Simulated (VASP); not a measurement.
# CdPt (P4/mmm) in VASP: notebook, part 2 of 2

VASP 6.6.1. Earlier steps stand in the parts before.

## (3) Single point, r2SCAN

This run uses another cell than the first one, of 18.85 Å³/atom.

POSCAR

```
CdPt
1.0
    3.0818268644      0.0000000000      0.0000000000
    0.0000000000      3.0818268644      0.0000000000
    0.0000000000      0.0000000000      3.9702040349
Cd Pt
1 1
Direct
    0.0000000000      0.0000000000      0.0000000000
    0.5000000000      0.5000000000      0.5000000000
```

INCAR.step1

```
  PREC = Accurate
  ENCUT = 520
  ISMEAR = 1
  SIGMA = 0.1
  LREAL = F
  LASPH = T
  NELM = 60
  NBANDS = 18
  GGA = PE
  ALGO = Normal
  EDIFF = 1E-4
  LWAVE = T
  LCHARG = F
```

INCAR.step2

```
  PREC = Accurate
  ENCUT = 520
  EDIFF = 1E-7
  ISMEAR = 1
  SIGMA = 0.1
  LREAL = F
  LASPH = T
  NELM = 60
  ALGO = Normal
  ISIF = 2
  LWAVE = F
  LCHARG = F
  METAGGA = R2SCAN
  LMIXTAU = T
  NBANDS = 18
  ISTART = 1
```

KPOINTS

```
Automatic mesh
0
Gamma
  8 8 6
```

Potentials or basis: VASP PAW PBE potentials, release 64 (Cd, Pt).

Command:

```
$ cat potpaw_PBE.64/Cd/POTCAR potpaw_PBE.64/Pt/POTCAR > POTCAR
$ cp INCAR.step1 INCAR
$ mpirun -np 1 vasp_std > vasp.out
$ cp INCAR.step2 INCAR
$ mpirun -np 1 vasp_std > vasp.out
```

OUTCAR:

```text
PREC = Accurate
   ENCUT = 520
   EDIFF = 1E-7
   ISMEAR = 1
   LREAL = F
   LASPH = T
   NELM = 60
   ISIF = 2
   METAGGA = R2SCAN
   ISTART = 1

 ion  position               nearest neighbor table
   1  0.000  0.000  0.000-   2 2.95   2 2.95   2 2.95   2 2.95   2 2.95   2 2.95   2 2.95   2 2.95

   2  0.500  0.500  0.500-   1 2.95   1 2.95   1 2.95   1 2.95   1 2.95   1 2.95   1 2.95   1 2.95

  LATTYP: Found a simple tetragonal cell.
 ALAT       =     3.0818268644
 C/A-ratio  =     1.2882631665

  Lattice vectors:

 A1 = (   3.0818268644,   0.0000000000,   0.0000000000)
 A2 = (   0.0000000000,   3.0818268644,   0.0000000000)
 A3 = (   0.0000000000,   0.0000000000,   3.9702040349)

Analysis of symmetry for initial positions (statically):
=====================================================================
 Subroutine PRICEL returns:
 Original cell was already a primitive cell.

 Routine SETGRP: Setting up the symmetry group for a
 simple tetragonal supercell.

 Subroutine GETGRP returns: Found 16 space group operations
 (whereof 16 operations were pure point group operations)
 out of a pool of 16 trial point group operations.

The static configuration has the point symmetry D_4h.

Analysis of symmetry for dynamics (positions and initial velocities):
=====================================================================
 Subroutine PRICEL returns:
 Original cell was already a primitive cell.

 Routine SETGRP: Setting up the symmetry group for a
 simple tetragonal supercell.

 Subroutine GETGRP returns: Found 16 space group operations
 (whereof 16 operations were pure point group operations)
 out of a pool of 16 trial point group operations.

The dynamic configuration has the point symmetry D_4h.

[... 112 lines left out ...]
   EFERMI =   0.00;   METHOD = LEGACY
   ISMEAR =     1;   SIGMA  =   0.10  broadening in eV -4-tet -1-fermi 0-gaus
   EFERMI_NEDOS =   21; number of points for ismear=-14 and -15
   IALGO  =     38    algorithm
   IMIX   =      4    mixing-type and parameters
     AMIX     =   0.40;   BMIX     =  1.00
     AMIX_MAG =   1.60;   BMIX_MAG =  1.00
  volume/ion in A,a.u.               =      18.85       127.23
  Fermi-wavevector in a.u.,A,eV,Ry     =   1.367958  2.585065 25.460690  1.871308
  Thomas-Fermi vector in A             =   2.493964
   LORBIT       =      0    0 simple, 1 ext, 2 COOP (PROOUT), +10 PAW based schemes
   METAGGA = R2SCAN    functional components
   LHFCALC =     F    Hartree Fock is set to
   AEXX    =    0.0000 exact exchange contribution
   IVDW    =     0    specifies the selected vdW correction
   LEPSILON=     F    determine dielectric tensor
   LRPA    =     F    only Hartree local field effects (RPA)
 non-spin polarized calculation
 Methfessel and Paxton  Order N= 1 SIGMA  =   0.10
  energy-cutoff  :      520.00
  volume of cell :       37.71
 maximum number of plane-waves:      1040
 NGX is ok and might be reduce to    24
   NGX = 11   NGY = 11   NGZ = 15

 number of electron      22.0000001 magnetization

 Free energy of the ion-electron system (eV)
  ---------------------------------------------------
  ext. energy  EPLUGINS =         0.00000000
  ---------------------------------------------------
  free energy    TOTEN  =       -72.22696881 eV

  energy without entropy =      -72.22574000  energy(sigma->0) =      -72.22655921

 E-fermi :   5.2359     XC(G=0): -12.7878

 val. band max:        5.2349760920   @ k =   0.5000   0.5000   0.5000
 cond. band min:       5.2608740639   @ k =   0.2500   0.2500   0.5000
 fundamental gap:      0.0258979719
 Fermi energy:         5.2359376852

 k-point     1 :       0.0000    0.0000    0.0000
  band No.  band energies     occupation
      1      -4.1722      2.00000
      2      -3.9166      2.00000
      3      -3.5528      2.00000
      4      -3.2297      2.00000
      5      -3.2297      2.00000
      6      -3.0291      2.00000
[... 481 lines left out ...]
      5      -3.1467      2.00000
      6       0.8087      2.00000
[... 10 lines left out ...]
     17      18.1674      0.00000
     18      19.3225      0.00000

 [... further k-points ...]

------------------------ aborting loop because EDIFF is reached ----------------------------------------

  FORCE on cell =-STRESS in cart. coord.  units (eV):
  Direction    XX          YY          ZZ          XY          YZ          ZX
  --------------------------------------------------------------------------------------
  -------------------------------------------------------------------------------------
  Total       -2.7230410     -2.7230410     -2.7447979      0.0000000      0.0000000      0.0000000
  in kB     -115.7005619   -115.7005619   -116.6250007      0.0000000      0.0000000      0.0000000
  external PRESSURE =    -116.0087082 kB  Pullay stress =       0.0000000 kB

 VOLUME and BASIS-vectors are now :
 -----------------------------------------------------------------------------
  energy-cutoff  :      520.00
  volume of cell :       37.71
      direct lattice vectors                 reciprocal lattice vectors
     3.081826864  0.000000000  0.000000000     0.324482862  0.000000000  0.000000000
     0.000000000  3.081826864  0.000000000     0.000000000  0.324482862  0.000000000
     0.000000000  0.000000000  3.970204035     0.000000000  0.000000000  0.251876224

 POSITION                                       TOTAL-FORCE (eV/Angst)
 -----------------------------------------------------------------------------------
      0.00000      0.00000      0.00000         0.000000      0.000000      0.000000
      1.54091      1.54091      1.98510         0.000000      0.000000      0.000000
 -----------------------------------------------------------------------------------
    total drift:                                0.000000      0.000000     -0.000000

  FREE ENERGIE OF THE ION-ELECTRON SYSTEM (eV)
  ---------------------------------------------------
  free  energy   TOTEN  =       -72.2269688137 eV

  energy  without entropy=      -72.2257400029  energy(sigma->0) =      -72.22655921
```

OUTCAR.step1:

```text
PREC = Accurate
   ENCUT = 520
   ISMEAR = 1
   LREAL = F
   LASPH = T
[... 727 lines left out ...]
 -----------------------------------------------------------------------------------
      0.00000      0.00000      0.00000         0.000000      0.000000      0.000000
      1.54091      1.54091      1.98510         0.000000      0.000000      0.000000
 -----------------------------------------------------------------------------------
    total drift:                                0.000000      0.000000     -0.000000

  FREE ENERGIE OF THE ION-ELECTRON SYSTEM (eV)
  ---------------------------------------------------
  free  energy   TOTEN  =        -7.3864304517 eV

  energy  without entropy=       -7.3851717961  energy(sigma->0) =       -7.38601090
```

It took 3.4 min on 1 thread of Intel Xeon 8481C, shared host; peak memory 0.18 GiB.

Results:

- Free energy: -72.2270 eV
- Pressure: -11.6 GPa
- Band gap on the k mesh: zero (bands 11 and 12 overlap by 5.17 eV)

Caveat: the cell stands under tension; the PAW data sets were made with another functional, which shifts forces and pressure a little; spin-orbit coupling is left out, which moves the levels of the heavy elements.

## (4) Single point, r2SCAN

This run uses another cell than the first one, of 17.57 Å³/atom.

POSCAR

```
CdPt
1.0
    3.0101303090      0.0000000000      0.0000000000
    0.0000000000      3.0101303090      0.0000000000
    0.0000000000      0.0000000000      3.8778400035
Cd Pt
1 1
Direct
    0.0000000000      0.0000000000      0.0000000000
    0.5000000000      0.5000000000      0.5000000000
```

INCAR.step1

```
SYSTEM = CdPt
PREC = Accurate
ENCUT = 520
ISMEAR = 1
SIGMA = 0.1
LREAL = .FALSE.
LASPH = .TRUE.
NELM = 80
NBANDS = 18
GGA = PE
ALGO = Normal
EDIFF = 1E-4
LWAVE = .TRUE.
LCHARG = .FALSE.
```

INCAR.step2

```
SYSTEM = CdPt
PREC = Accurate
ENCUT = 520
EDIFF = 1E-6
ISMEAR = 1
SIGMA = 0.1
LREAL = .FALSE.
LASPH = .TRUE.
NELM = 80
ALGO = Normal
ISIF = 2
LWAVE = .FALSE.
LCHARG = .FALSE.
METAGGA = R2SCAN
LMIXTAU = .TRUE.
NBANDS = 18
ISTART = 1
```

KPOINTS

```
Automatic mesh
0
G
  8 8 6
  0 0 0
```

Potentials or basis: VASP PAW PBE potentials, release 64 (Cd, Pt).

Command:

```
$ cat potpaw_PBE.64/Cd/POTCAR potpaw_PBE.64/Pt/POTCAR > POTCAR
$ cp INCAR.step1 INCAR
$ mpirun -np 1 vasp_std > vasp.out
$ cp INCAR.step2 INCAR
$ mpirun -np 1 vasp_std > vasp.out
```

OUTCAR:

```text
SYSTEM = CdPt
   PREC = Accurate
   ENCUT = 520
   EDIFF = 1E-6
   ISMEAR = 1
   LREAL = .FALSE.
   LASPH = .TRUE.
   NELM = 80
   ISIF = 2
   METAGGA = R2SCAN
   ISTART = 1

 ion  position               nearest neighbor table
   1  0.000  0.000  0.000-   2 2.88   2 2.88   2 2.88   2 2.88   2 2.88   2 2.88   2 2.88   2 2.88

   2  0.500  0.500  0.500-   1 2.88   1 2.88   1 2.88   1 2.88   1 2.88   1 2.88   1 2.88   1 2.88

  LATTYP: Found a simple tetragonal cell.
 ALAT       =     3.0101303090
 C/A-ratio  =     1.2882631665

  Lattice vectors:

 A1 = (   3.0101303090,   0.0000000000,   0.0000000000)
 A2 = (   0.0000000000,   3.0101303090,   0.0000000000)
 A3 = (   0.0000000000,   0.0000000000,   3.8778400035)

Analysis of symmetry for initial positions (statically):
=====================================================================
 Subroutine PRICEL returns:
 Original cell was already a primitive cell.

 Routine SETGRP: Setting up the symmetry group for a
 simple tetragonal supercell.

 Subroutine GETGRP returns: Found 16 space group operations
 (whereof 16 operations were pure point group operations)
 out of a pool of 16 trial point group operations.

The static configuration has the point symmetry D_4h.

Analysis of symmetry for dynamics (positions and initial velocities):
=====================================================================
 Subroutine PRICEL returns:
 Original cell was already a primitive cell.

 Routine SETGRP: Setting up the symmetry group for a
 simple tetragonal supercell.

 Subroutine GETGRP returns: Found 16 space group operations
 (whereof 16 operations were pure point group operations)
 out of a pool of 16 trial point group operations.

The dynamic configuration has the point symmetry D_4h.

 Subroutine INISYM returns: Found 16 space group operations
 (whereof 16 operations are pure point group operations),
 and found     1 'primitive' translations

----------------------------------------------------------------------------------------

                                     Primitive cell

  volume of cell :      35.1367

  direct lattice vectors                    reciprocal lattice vectors
     3.010130309  0.000000000  0.000000000     0.332211532  0.000000000  0.000000000
     0.000000000  3.010130309  0.000000000     0.000000000  0.332211532  0.000000000
     0.000000000  0.000000000  3.877840003     0.000000000  0.000000000  0.257875518

  length of vectors
     3.010130309  3.010130309  3.877840003     0.332211532  0.332211532  0.257875518

  position of ions in fractional coordinates (direct lattice)
     0.000000000  0.000000000  0.000000000
     0.500000000  0.500000000  0.500000000

  ion indices of the primitive-cell ions
   primitive index   ion index
                 1           1
                 2           2

----------------------------------------------------------------------------------------

 KPOINTS: Automatic mesh

Automatic generation of k-mesh.
 Grid dimensions read from file:
 generate k-points for:    8    8    6

 Generating k-lattice:

  Cartesian coordinates                     Fractional coordinates (reciprocal lattice)
     0.041526441  0.000000000  0.000000000     0.125000000  0.000000000  0.000000000
     0.000000000  0.041526441  0.000000000     0.000000000  0.125000000  0.000000000
     0.000000000  0.000000000  0.042979253     0.000000000  0.000000000  0.166666667

  Length of vectors
     0.041526441  0.041526441  0.042979253

  Shift w.r.t. Gamma in fractional coordinates (k-lattice)
     0.000000000  0.000000000  0.000000000

 Subroutine IBZKPT returns following result:
 ===========================================

 Found     60 irreducible k-points:

 Following reciprocal coordinates:
            Coordinates               Weight
  0.000000  0.000000  0.000000      1.000000
  0.125000  0.000000  0.000000      4.000000
  0.250000  0.000000  0.000000      4.000000
  0.375000  0.000000  0.000000      4.000000
  0.500000  0.000000  0.000000      2.000000
  0.125000  0.125000  0.000000      4.000000
[... 16 lines left out ...]
  0.375000  0.125000  0.166667     16.000000
  0.500000  0.125000  0.166667      8.000000
 [... further k-points ...]
   k-points           NKPTS =     60   k-points in BZ     NKDIM =     60   number of bands    NBANDS=     18
   number of dos      NEDOS =    301   number of ions     NIONS =      2
   total plane-waves  NPLWV =  17280
   dimension x,y,z NGX =    24 NGY =   24 NGZ =   30
   dimension x,y,z NGXF=    48 NGYF=   48 NGZF=   60
   ions per type =               1   1
   NGX,Y,Z   is equivalent  to a cutoff of  13.25, 13.25, 12.86 a.u.
   NGXF,Y,Z  is equivalent  to a cutoff of  26.51, 26.51, 25.72 a.u.
 SYSTEM =  CdPt
   PREC   = accura    normal or accurate (medium, high low for compatibility)
   ISTART =      1    job   : 0-new  1-cont  2-samecut
   ICHARG =      0    charge: 1-file 2-atom 10-const
   ISPIN  =      1    spin polarized calculation?
   LNONCOLLINEAR =      F non collinear calculations
   LSORBIT =      F    spin-orbit coupling
   LASPH  =      T    aspherical Exc in radial PAW
   ENCUT  =  520.0 eV  38.22 Ry    6.18 a.u.   5.60  5.60  7.21*2*pi/ulx,y,z
   NELM   =     80;   NELMIN=  2; NELMDL=  0     # of ELM steps
   EDIFF  = 0.1E-05   stopping-criterion for ELM
   LREAL  =      F    real-space projection
   EDIFFG = 0.1E-04   stopping-criterion for IOM
   NSW    =      0    number of steps for IOM
   IBRION =     -1    ionic relax: 0-MD 1-quasi-New 2-CG
   NFREE  =      0    steps in history (QN), initial steepest desc. (CG)
   ISIF   =      2    stress and relaxation
   ISYM   =      2    0-nonsym 1-usesym 2-fastsym
   POTIM  = 0.5000    time-step for ionic-motion
   TEBEG  =    0.0;   TEEND  =   0.0 temperature during run
   PSTRESS=    0.0 pullay stress
   NELECT =      22.0000    total number of electrons
   NUPDOWN=      -1.0000    fix difference up-down
   EMIN   =  10.00;   EMAX   =-10.00  energy-range for DOS
   EFERMI =   0.00;   METHOD = LEGACY
   ISMEAR =     1;   SIGMA  =   0.10  broadening in eV -4-tet -1-fermi 0-gaus
   EFERMI_NEDOS =   21; number of points for ismear=-14 and -15
   IALGO  =     38    algorithm
   IMIX   =      4    mixing-type and parameters
     AMIX     =   0.40;   BMIX     =  1.00
     AMIX_MAG =   1.60;   BMIX_MAG =  1.00
  volume/ion in A,a.u.               =      17.57       118.56
  Fermi-wavevector in a.u.,A,eV,Ry     =   1.400540  2.646637 26.688001  1.961513
  Thomas-Fermi vector in A             =   2.523491
   LORBIT       =      0    0 simple, 1 ext, 2 COOP (PROOUT), +10 PAW based schemes
   METAGGA = R2SCAN    functional components
   LHFCALC =     F    Hartree Fock is set to
   AEXX    =    0.0000 exact exchange contribution
   IVDW    =     0    specifies the selected vdW correction
   LEPSILON=     F    determine dielectric tensor
   LRPA    =     F    only Hartree local field effects (RPA)
 non-spin polarized calculation
 Methfessel and Paxton  Order N= 1 SIGMA  =   0.10
  energy-cutoff  :      520.00
  volume of cell :       35.14
 maximum number of plane-waves:       964
 NGX is ok and might be reduce to    24
   NGX = 11   NGY = 11   NGZ = 15

 number of electron      22.0000002 magnetization

 Free energy of the ion-electron system (eV)
  ---------------------------------------------------
  ext. energy  EPLUGINS =         0.00000000
  ---------------------------------------------------
  free energy    TOTEN  =       -72.35384780 eV

  energy without entropy =      -72.35216652  energy(sigma->0) =      -72.35328737

 E-fermi :   6.0670     XC(G=0): -13.2549

 val. band max:        6.0651976898   @ k =   0.3750   0.2500   0.5000
 cond. band min:       6.0820766394   @ k =   0.5000   0.5000   0.0000
 fundamental gap:      0.0168789495
 Fermi energy:         6.0669609849

 k-point     1 :       0.0000    0.0000    0.0000
  band No.  band energies     occupation
      1      -3.6469      2.00000
      2      -3.4642      2.00000
      3      -3.2952      2.00000
      4      -2.5604      2.00000
      5      -2.5604      2.00000
      6      -2.2957      2.00000
[... 10 lines left out ...]
     17      22.0213      0.00000
     18      22.1006      0.00000
[... 463 lines left out ...]
 k-point    24 :       0.5000    0.1250    0.1667
  band No.  band energies     occupation
      1      -3.2126      2.00000
      2      -3.0947      2.00000
      3      -2.8589      2.00000
      4      -2.5847      2.00000
      5      -2.4742      2.00000
      6       1.2351      2.00000
[... 10 lines left out ...]
     17      19.6386      0.00000
     18      20.7337      0.00000

 [... further k-points ...]

------------------------ aborting loop because EDIFF is reached ----------------------------------------

  FORCE on cell =-STRESS in cart. coord.  units (eV):
  Direction    XX          YY          ZZ          XY          YZ          ZX
  --------------------------------------------------------------------------------------
  -------------------------------------------------------------------------------------
  Total       -0.8367537     -0.8367537     -0.6831659      0.0000000      0.0000000      0.0000000
  in kB      -38.1546759    -38.1546759    -31.1513093      0.0000000      0.0000000      0.0000000
  external PRESSURE =     -35.8202203 kB  Pullay stress =       0.0000000 kB

 VOLUME and BASIS-vectors are now :
 -----------------------------------------------------------------------------
  energy-cutoff  :      520.00
  volume of cell :       35.14
      direct lattice vectors                 reciprocal lattice vectors
     3.010130309  0.000000000  0.000000000     0.332211532  0.000000000  0.000000000
     0.000000000  3.010130309  0.000000000     0.000000000  0.332211532  0.000000000
     0.000000000  0.000000000  3.877840003     0.000000000  0.000000000  0.257875518

 POSITION                                       TOTAL-FORCE (eV/Angst)
 -----------------------------------------------------------------------------------
      0.00000      0.00000      0.00000         0.000000      0.000000      0.000000
      1.50507      1.50507      1.93892         0.000000      0.000000      0.000000
 -----------------------------------------------------------------------------------
    total drift:                                0.000000      0.000000     -0.000000

  FREE ENERGIE OF THE ION-ELECTRON SYSTEM (eV)
  ---------------------------------------------------
  free  energy   TOTEN  =       -72.3538477953 eV

  energy  without entropy=      -72.3521665168  energy(sigma->0) =      -72.35328737
```

Wall time 76 s (1 thread of Intel Xeon 8481C, shared host); peak memory 0.18 GiB.

What came out:

* Free energy: -72.3538 eV
* Pressure: -3.6 GPa
* Band gap on the k mesh: zero (bands 11 and 12 overlap by 5.69 eV)

Stress tensor (GPa, compression positive):
```
-3.82  0.00  0.00
 0.00 -3.82  0.00
 0.00  0.00 -3.12
```

Levels at points of the mesh, in eV from the Fermi level:
```tsv
k point	band 8	band 9	band 10	band 11	band 12	band 13	band 14	band 15
(0.00, 0.00, 0.00)	-3.53	-1.48	-1.48	-1.00	1.97	7.50	8.97	8.97
(0.50, 0.00, 0.00)	-3.71	-3.24	-2.34	-1.66	0.88	9.06	9.16	10.36
(0.50, 0.50, 0.00)	-2.29	-2.14	0.02	0.24	0.24	4.65	5.97	9.91
(0.00, 0.00, 0.50)	-4.25	-2.29	-2.14	-2.14	-1.08	13.90	13.91	13.91
(0.50, 0.00, 0.50)	-1.90	-1.47	-1.44	-1.41	-0.80	2.53	3.90	14.60
(0.50, 0.50, 0.50)	-4.28	-1.64	0.02	4.14	5.21	5.21	5.40	6.13
```

Caveat: the cell stands under tension; the PAW data sets were made with another functional, which shifts forces and pressure a little; spin-orbit coupling is left out, which moves the levels of the heavy elements.

## (5) The runs side by side

```csv
cell,gap on the mesh (eV),pressure (GPa)
"a = 2.960, b = 2.960, c = 3.814 Å, 2 atoms",none,4.4
"a = 3.082, b = 3.082, c = 3.970 Å, 2 atoms",none,-11.6
"a = 3.010, b = 3.010, c = 3.878 Å, 2 atoms",none,-3.6
```

Alike in all rows: task single point; level r2SCAN; potentials or basis VASP PAW PBE potentials, release 64 (Cd, Pt); no spin polarisation; k mesh 8 × 8 × 6; cutoff (eV) 520; smearing methfessel-paxton 0.1 eV.

Caveats: the PAW data sets were made with another functional, which shifts forces and pressure a little; spin-orbit coupling is left out, which moves the levels of the heavy elements; the cell stands under tension (at least some runs); the cell stands under pressure (at least some runs).

Absolute energies hang on the potentials; compare differences alone.

The gap in the log of VASP goes by the Fermi energy; the results here count the filled bands.